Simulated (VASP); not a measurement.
# G0W0 gap of CdS (Hawleyite) against strain, part 2 of 4

How does the quasiparticle gap of CdS (Hawleyite) follow strain, and does the starting functional get the slope right? The cell is of the zinc-blende type, one of the forms listed for this formula. The start is a cell from a database of measured crystal structures.

VASP 6.6.1, plane waves and PAW; the level of theory is named at each step.

So far, gap on the k-mesh (eV): step 3 (empty bands) 1.14.

## 4. G0W0

This step: G0W0 on PBE; plane waves and PAW (Cd_GW, S_GW) (VASP 6.6.1).

G0W0 keeps orbitals and screening fixed and shifts each of the lowest NBANDSGW levels once.

Input file INCAR:

```
SYSTEM = CdS
PREC = Accurate
ENCUT = 300
ISMEAR = 0
SIGMA = 0.01
LREAL = .FALSE.
GGA = PE
NBANDS = 208
ALGO = EVGW0
NELMGW = 1
ENCUTGW = 150
NOMEGA = 48
PRECFOCK = Fast
NBANDSGW = 24
LWAVE = .FALSE.
LCHARG = .FALSE.
```

Input file POSCAR:

```
CdS
1.0
    0.0000000000      2.9165000000      2.9165000000
    2.9165000000      0.0000000000      2.9165000000
    2.9165000000      2.9165000000      0.0000000000
Cd S
1 1
Direct
    0.0000000000      0.0000000000      0.0000000000
    0.7500000000      0.7500000000      0.7500000000
```

Input file KPOINTS:

```
Automatic mesh
0
Gamma
6 6 6
0 0 0
```

The projector-augmented-wave data sets are Cd_GW and S_GW (PBE family, release 64).

The run is started by

```
$ mpirun -np 8 vasp_std
```

The log of the run:

```text
[banner, memory and clock lines left out]
running    8 mpi-ranks, on    1 nodes
 distrk:  each k-point on    8 cores,    1 groups
 distr:  one band on    1 cores,    8 groups

 POSCAR found type information on POSCAR CdS
 POSCAR found :  2 types and       2 ions
 [... a notice as in an earlier step ...]

|                                                                             |
|           W    W    AA    RRRRR   N    N  II  N    N   GGGG   !!!           |
|           W    W   A  A   R    R  NN   N  II  NN   N  G    G  !!!           |
|           W    W  A    A  R    R  N N  N  II  N N  N  G       !!!           |
|           W WW W  AAAAAA  RRRRR   N  N N  II  N  N N  G  GGG   !            |
|           WW  WW  A    A  R   R   N   NN  II  N   NN  G    G                |
|           W    W  A    A  R    R  N    N  II  N    N   GGGG   !!!           |
|                                                                             |
|     The default for ENCUTGWSOFT is different in this version of VASP.       |
|     please manually set ENCUTGWSOFT =150 in the INCAR file.                 |
|                                                                             |

 LDA part: xc-table for (Slater+PW92), standard interpolation
 found WAVECAR, reading the header
 POSCAR, INCAR and KPOINTS ok, starting setup
 FFT: planning ... GRIDC
 FFT: planning ... GRID_SOFT
 FFT: planning ... GRID
 reading WAVECAR
 the WAVECAR file was read successfully
 initial charge from wavefunction
 available memory per node:     37.37 GB, setting MAXMEM to     38270

 The Fermi energy was updated, please check that it is located mid-gap
 values below the HOMO (VB) or above the LUMO (CB) will cause erroneous energies
 E-fermi :   3.2245

 calculate exact exchange contribution
 the WAVEDER file was read successfully
energies w=
    0.000    0.000    0.497    0.000    0.993    0.000    1.484    0.000
    1.970    0.000    2.449    0.000    2.919    0.000    3.382    0.000
    3.835    0.000    4.281    0.000    4.718    0.000    5.148    0.000
    5.572    0.000    5.991    0.000    6.406    0.000    6.820    0.000
    7.232    0.000    7.646    0.000    8.062    0.000    8.484    0.000
    8.912    0.000    9.350    0.000    9.800    0.000   10.265    0.000
   10.748    0.000   11.253    0.000   11.785    0.000   12.349    0.000
   12.950    0.000   13.597    0.000   14.298    0.000   15.063    0.000
   15.908    0.000   16.849    0.000   17.908    0.000   19.115    0.000
   20.506    0.000   22.135    0.000   24.074    0.000   26.425    0.000
   29.340    0.000   33.056    0.000   37.955    0.000   44.703    0.000
   54.578    0.000   70.362    0.000   99.514    0.000  171.064    0.000
 responsefunction array rank=     216
 LDA part: xc-table for (Slater+PW92), standard interpolation

 min. memory requirement per mpi rank    264.3 MB, per node   2114.3 MB

 allocating   6 responsefunctions rank=   216
 shmem allocating  48 responsefunctions rank=   216
 response function shared by NCSHMEM nodes    1
 Doing            6  frequencies on each core in blocks of           48
NQ=   1    0.0000    0.0000    0.0000,
|.........|.........|.........|.........|.........|.........|.........|.........
 performed        933000 updates of chi_q(r,r)
 total number of BLAS operations        244.65 Gflops
NQ=   2    0.1667    0.0000    0.0000,
|.........|.........|.........|.........|.........|.........|.........|.........
 performed       2545000 updates of chi_q(r,r)
 total number of BLAS operations        725.12 Gflops
NQ=   3    0.3333    0.0000    0.0000,
|.........|.........|.........|.........|.........|.........|.........|.........
 performed       4157000 updates of chi_q(r,r)
 total number of BLAS operations       1267.20 Gflops
NQ=   4    0.5000    0.0000    0.0000,
|.........|.........|.........|.........|.........|.........|.........|.........
 performed       5529000 updates of chi_q(r,r)
 total number of BLAS operations       1751.51 Gflops
NQ=   5    0.1667    0.1667    0.0000,
|.........|.........|.........|.........|.........|.........|.........|.........
 performed       7141000 updates of chi_q(r,r)
 total number of BLAS operations       2277.83 Gflops
NQ=   6    0.3333    0.1667    0.0000,
|.........|.........|.........|.........|.........|.........|.........|.........
 performed       9611000 updates of chi_q(r,r)
 total number of BLAS operations       3116.71 Gflops
NQ=   7    0.5000    0.1667    0.0000,
|.........|.........|.........|.........|.........|.........|.........|.........
 performed      12081000 updates of chi_q(r,r)
 total number of BLAS operations       3931.32 Gflops
NQ=   8   -0.3333    0.1667    0.0000,
|.........|.........|.........|.........|.........|.........|.........|.........
 performed      14551000 updates of chi_q(r,r)
 total number of BLAS operations       4811.41 Gflops
NQ=   9   -0.1667    0.1667    0.0000,
|.........|.........|.........|.........|.........|.........|.........|.........
 performed      16702000 updates of chi_q(r,r)
 total number of BLAS operations       5556.07 Gflops
NQ=  10    0.3333    0.3333    0.0000,
|.........|.........|.........|.........|.........|.........|.........|.........
 performed      18314000 updates of chi_q(r,r)
 total number of BLAS operations       6103.45 Gflops
NQ=  11    0.5000    0.3333    0.0000,
|.........|.........|.........|.........|.........|.........|.........|.........
 performed      20784000 updates of chi_q(r,r)
 total number of BLAS operations       6966.94 Gflops
NQ=  12   -0.3333    0.3333    0.0000,
|.........|.........|.........|.........|.........|.........|.........|.........
 performed      22935000 updates of chi_q(r,r)
 total number of BLAS operations       7740.51 Gflops
NQ=  13    0.5000    0.5000    0.0000,
|.........|.........|.........|.........|.........|.........|.........|.........
 performed      24167000 updates of chi_q(r,r)
 total number of BLAS operations       8159.09 Gflops
NQ=  14    0.5000    0.3333    0.1667,
|.........|.........|.........|.........|.........|.........|.........|.........
 performed      26937000 updates of chi_q(r,r)
 total number of BLAS operations       9136.53 Gflops
NQ=  15   -0.3333    0.3333    0.1667,
|.........|.........|.........|.........|.........|.........|.........|.........
 performed      29547000 updates of chi_q(r,r)
 total number of BLAS operations      10040.15 Gflops
NQ=  16   -0.3333    0.5000    0.1667,
|.........|.........|.........|.........|.........|.........|.........|.........
 performed      31708000 updates of chi_q(r,r)
 total number of BLAS operations      10788.27 Gflops
 resolving degeneracies of screened two electron integrals

 calculate QP shifts <psi_nk| G(iteration)W_0 |psi_nk>: iteration 1
 entering main loop
```

Run time: 1.8 min. Hardware: 8 MPI ranks of Intel Xeon 6975P-C (Granite Rapids), shared host; peak memory 2.4 GiB.

From OUTCAR (step 4):

```text
The static configuration has the point symmetry T_d .

 Found     16 irreducible k-points:

   k-points           NKPTS =     16   k-points in BZ     NKDIM =    216   number of bands    NBANDS=    208

   NELECT =      18.0000    total number of electrons

 E-fermi :   3.2245

 QP shifts <psi_nk| G(iteration)W_0 |psi_nk>: iteration 1
 for sc-GW calculations column KS-energies equals QP-energies in previous step
 and V_xc(KS)=  KS-energies - (<T + V_ion + V_H > + <T+V_H+V_ion>^1  + <V_x>^1)
 k-point   1 :       0.0000    0.0000    0.0000
  band No.  KS-energies  QP-energies   sigma(KS)   V_xc(KS)     V^pw_x(r,r')   Z            occupation Imag(sigma)
    ...
      6      -4.5718      -6.5524     -18.2702     -15.5013     -23.1775       0.7153       2.0000       0.2298
      7       2.6569       1.8584     -14.8936     -13.8285     -16.6157       0.7496       2.0000       0.0721
      8       2.6569       1.8584     -14.8936     -13.8285     -16.6157       0.7496       2.0000       0.0721
      9       2.6569       1.8584     -14.8936     -13.8285     -16.6157       0.7496       2.0000       0.0721
     10       3.7921       3.8588      -9.7626      -9.8469      -6.1353       0.7912       0.0000      -0.0576
     11       9.1887       9.5515      -9.3291      -9.7968      -4.9554       0.7756       0.0000      -0.0784
     12       9.1887       9.5515      -9.3291      -9.7968      -4.9554       0.7756       0.0000      -0.0784
     13       9.1887       9.5515      -9.3291      -9.7968      -4.9554       0.7756       0.0000      -0.0784
    ...

 k-point   2 :       0.1667    0.0000    0.0000
  band No.  KS-energies  QP-energies   sigma(KS)   V_xc(KS)     V^pw_x(r,r')   Z            occupation Imag(sigma)
    ...
      6      -4.5725      -6.5499     -18.2645     -15.4964     -23.1742       0.7144       2.0000       0.2304
      7       1.1482       0.2762     -13.7270     -12.5508     -15.5225       0.7414       2.0000       0.0793
      8       2.4516       1.6380     -14.7364     -13.6464     -16.5131       0.7464       2.0000       0.0717
      9       2.4516       1.6380     -14.7364     -13.6464     -16.5131       0.7464       2.0000       0.0717
     10       4.9554       5.0857     -10.4657     -10.6327      -6.8437       0.7801       0.0000      -0.0558
     11       8.8439       9.1367      -9.3631      -9.7410      -5.0110       0.7747       0.0000      -0.0799
     12       9.5029       9.8764      -9.4246      -9.9096      -4.9611       0.7700       0.0000      -0.0835
     13       9.5029       9.8764      -9.4246      -9.9096      -4.9611       0.7700       0.0000      -0.0835
    ...

 k-point   3 :       0.3333    0.0000    0.0000
  band No.  KS-energies  QP-energies   sigma(KS)   V_xc(KS)     V^pw_x(r,r')   Z            occupation Imag(sigma)
    ...
      6      -4.5551      -6.5336     -18.2887     -15.5217     -23.2084       0.7150       2.0000       0.2332
      7      -0.7475      -1.7187     -13.1762     -11.8186     -15.7804       0.7154       2.0000       0.1247
      8       2.0782       1.2390     -14.4791     -13.3483     -16.3604       0.7422       2.0000       0.0711
      9       2.0782       1.2390     -14.4791     -13.3483     -16.3604       0.7422       2.0000       0.0711
     10       5.6255       5.8419      -9.8915     -10.1682      -5.8838       0.7820       0.0000      -0.0587
     11       9.3649       9.5936      -9.6512      -9.9542      -5.0538       0.7550       0.0000      -0.1089
     12       9.7313      10.0793      -9.3262      -9.7799      -4.8553       0.7671       0.0000      -0.0880
     13       9.7313      10.0793      -9.3262      -9.7799      -4.8553       0.7671       0.0000      -0.0880
    ...

[... 7 parts as in an earlier step ...]

[... 5 further parts left out ...]
```

This step gave:

```
quasiparticle gap on the mesh                 : 2.000 eV
smallest direct quasiparticle gap on the mesh : 2.000 eV
gap of the starting orbitals on the mesh      : 1.135 eV
```

GW takes the gap from 1.135 to 2.000 eV. Spin-orbit coupling is left out. The value holds for 208 bands, ENCUTGW = 150 eV and this mesh, and isn't shown to be converged in them.

## 5. Ground state of a strained cell, scale 0.94

This step: PBE; plane waves and PAW (Cd_GW, S_GW) (VASP 6.6.1).

The volume is scaled by 0.94, at the same cutoff, mesh and band count, and the chain is run again.

Input file INCAR:

```
SYSTEM = CdS
PREC = Accurate
ENCUT = 300
EDIFF = 1E-08
NELM = 100
ISMEAR = 0
SIGMA = 0.01
LREAL = .FALSE.
ALGO = Normal
GGA = PE
NBANDS = 15
LORBIT = 11
LWAVE = .TRUE.
LCHARG = .FALSE.
KPAR = 8
```

Input file POSCAR:

```
CdS
1.0
    0.0000000000      2.8569628861      2.8569628861
    2.8569628861      0.0000000000      2.8569628861
    2.8569628861      2.8569628861      0.0000000000
Cd S
1 1
Direct
    0.0000000000      0.0000000000      0.0000000000
    0.7500000000      0.7500000000      0.7500000000
```

KPOINTS is that of step 4.

The run is started by

```
$ mpirun -np 8 vasp_std
```

The log of the run:

```text
[banner, memory and clock lines left out]
running    8 mpi-ranks, on    1 nodes
 distrk:  each k-point on    1 cores,    8 groups
 distr:  one band on    1 cores,    1 groups

 POSCAR found type information on POSCAR CdS
 POSCAR found :  2 types and       2 ions
 [... a notice as in an earlier step ...]

 LDA part: xc-table for (Slater+PW92), standard interpolation
 POSCAR, INCAR and KPOINTS ok, starting setup
 FFT: planning ... GRIDC
 FFT: planning ... GRID_SOFT
 FFT: planning ... GRID
 WAVECAR not read
 entering main loop
       N       E                     dE             d eps       ncg     rms          rms(c)
DAV:   1     0.641626350197E+02    0.64163E+02   -0.72731E+03   576   0.763E+02
DAV:   2    -0.348931688748E+01   -0.67652E+02   -0.65600E+02   676   0.228E+02
DAV:   3    -0.653169623178E+01   -0.30424E+01   -0.30331E+01   751   0.468E+01
DAV:   4    -0.661416254803E+01   -0.82466E-01   -0.82447E-01   728   0.582E+00
DAV:   5    -0.661781383177E+01   -0.36513E-02   -0.36513E-02   750   0.901E-01    0.834E+00
DAV:   6    -0.608765178545E+01    0.53016E+00   -0.77824E-01   599   0.123E+01    0.642E+00
DAV:   7    -0.606462020999E+01    0.23032E-01   -0.33538E-01   686   0.411E+00    0.244E+00
DAV:   8    -0.606273256496E+01    0.18876E-02   -0.32227E-02   639   0.218E+00    0.412E-01
DAV:   9    -0.606228713059E+01    0.44543E-03   -0.59945E-03   627   0.116E+00    0.780E-02
DAV:  10    -0.606224020816E+01    0.46922E-04   -0.68701E-04   706   0.307E-01    0.653E-02
DAV:  11    -0.606228682752E+01   -0.46619E-04   -0.27791E-04   629   0.160E-01    0.519E-02
DAV:  12    -0.606228410545E+01    0.27221E-05   -0.37494E-05   704   0.560E-02    0.217E-02
DAV:  13    -0.606228411016E+01   -0.47139E-08   -0.15371E-06   792   0.100E-02    0.208E-02
DAV:  14    -0.606228419457E+01   -0.84414E-07   -0.94881E-08   713   0.244E-03    0.268E-02
DAV:  15    -0.606228343224E+01    0.76233E-06   -0.65012E-06   571   0.157E-02    0.731E-03
DAV:  16    -0.606228347980E+01   -0.47555E-07   -0.51925E-07   882   0.515E-03    0.504E-03
DAV:  17    -0.606228348028E+01   -0.48794E-09   -0.39470E-09   461   0.540E-04
   1 F= -.60622835E+01 E0= -.60622835E+01  d E =-.124405E-61
 writing wavefunctions
```

It took 1.8 s on 8 MPI ranks; peak memory 1.1 GiB.

Parts of OUTCAR (step 5):

```text
   ENCUT  =  300.0 eV  22.05 Ry    4.70 a.u.   5.71  5.71  5.71*2*pi/ulx,y,z

   NELECT =      18.0000    total number of electrons

 E-fermi :   3.4132

 k-point     1 :       0.0000    0.0000    0.0000
  band No.  band energies     occupation
    ...
      5      -4.0916      2.00000
      6      -4.0916      2.00000
      7       3.2978      2.00000
      8       3.2978      2.00000
      9       3.2978      2.00000
     10       4.5620      0.00000
     11       9.8024      0.00000
     12       9.8024      0.00000
     13       9.8024      0.00000
     14      14.7990      0.00000
    ...

  Total        2.0980573      2.0980573      2.0980573      0.0000000      0.0000000      0.0000000
  in kB       72.0749143     72.0749143     72.0749143      0.0000000      0.0000000      0.0000000
  external PRESSURE =      72.0749143 kB  Pullay stress =       0.0000000 kB

 POSITION                                       TOTAL-FORCE (eV/Angst)
 -----------------------------------------------------------------------------------
      0.00000      0.00000      0.00000        -0.000000     -0.000000     -0.000000
      4.28544      4.28544      4.28544         0.000000      0.000000      0.000000
 -----------------------------------------------------------------------------------
    total drift:                               -0.000001     -0.000001     -0.000001

  FREE ENERGIE OF THE ION-ELECTRON SYSTEM (eV)
  ---------------------------------------------------
  free  energy   TOTEN  =        -6.0622834803 eV

  energy  without entropy=       -6.0622834803  energy(sigma->0) =       -6.06228348

[... 4 parts as in an earlier step ...]

[... 12 further parts left out ...]
```

Numbers from this step:

```
free energy (TOTEN)            : -6.062 eV
Fermi energy                   : 3.413 eV
pressure                       : 7.207 GPa
gap on the k-mesh              : 1.264 eV
least direct gap on the k-mesh : 1.264 eV
```

The run ends at a pressure of 7.21 GPa.

## 6. Empty bands, scale 0.94

The empty bands are made again, for the run that follows.

Input file INCAR:

```
SYSTEM = CdS
PREC = Accurate
ENCUT = 300
ISMEAR = 0
SIGMA = 0.01
LREAL = .FALSE.
GGA = PE
NBANDS = 208
ALGO = Exact
NELM = 1
LWAVE = .TRUE.
LCHARG = .FALSE.
LOPTICS = .TRUE.
NEDOS = 1000
CSHIFT = 0.1
```

POSCAR is that of step 5.

KPOINTS is that of step 5.

The run is started by

```
$ mpirun -np 8 vasp_std
```

The log of the run:

```text
[... set-up lines as in an earlier step ...]
 entering main loop
       N       E                     dE             d eps       ncg     rms          rms(c)
DIA:   1    -0.606228339632E+01   -0.60623E+01    0.00000E+00     0   0.000E+00
   1 F= -.60622834E+01 E0= -.60622834E+01  d E =-.327953E-13
 writing wavefunctions
 optical routines
 imaginary and real dielectric function
 recalculating local potential from charge density
 direction            1
 direction            2
 direction            3
```

Run time: 2.2 s. Hardware: 8 MPI ranks; peak memory 0.98 GiB; 14 s of CPU time.

Parts of OUTCAR (step 6):

```text
  Total        2.1035996      2.1035996      2.1035996      0.0000000      0.0000000      0.0000000
  in kB       72.2653100     72.2653100     72.2653100      0.0000000      0.0000000      0.0000000
  external PRESSURE =      72.2653100 kB  Pullay stress =       0.0000000 kB

  FREE ENERGIE OF THE ION-ELECTRON SYSTEM (eV)
  ---------------------------------------------------
  free  energy   TOTEN  =        -6.0622833963 eV

  energy  without entropy=       -6.0622833963  energy(sigma->0) =       -6.06228340

[... 3 parts as in an earlier step ...]

[... 1 further part left out ...]
[key lines of the parts left out:]
E-fermi :   3.3443
```

(Part 2 of 4 ends here.)

[Lines on the potential files, build, host, timing and source positions are cut from VASP's logs without a mark.]

[Logs are printed without paths, hosts, clocks, repeated set-up lines and the standing remarks that a program may print on its own settings, such as how far it seeks lower states.]

[Hosts, paths, dates, database ids (printed as entryN), source tags and the programs' standing remarks are cut or masked in the printed files.]

[Pressures printed for these runs are not shown converged in the cutoff: they can be off by several GPa and have the wrong sign.]

[In band tables of VASP the shares of atoms and orbitals are scaled to a sum of 1 inside the atoms' spheres.]
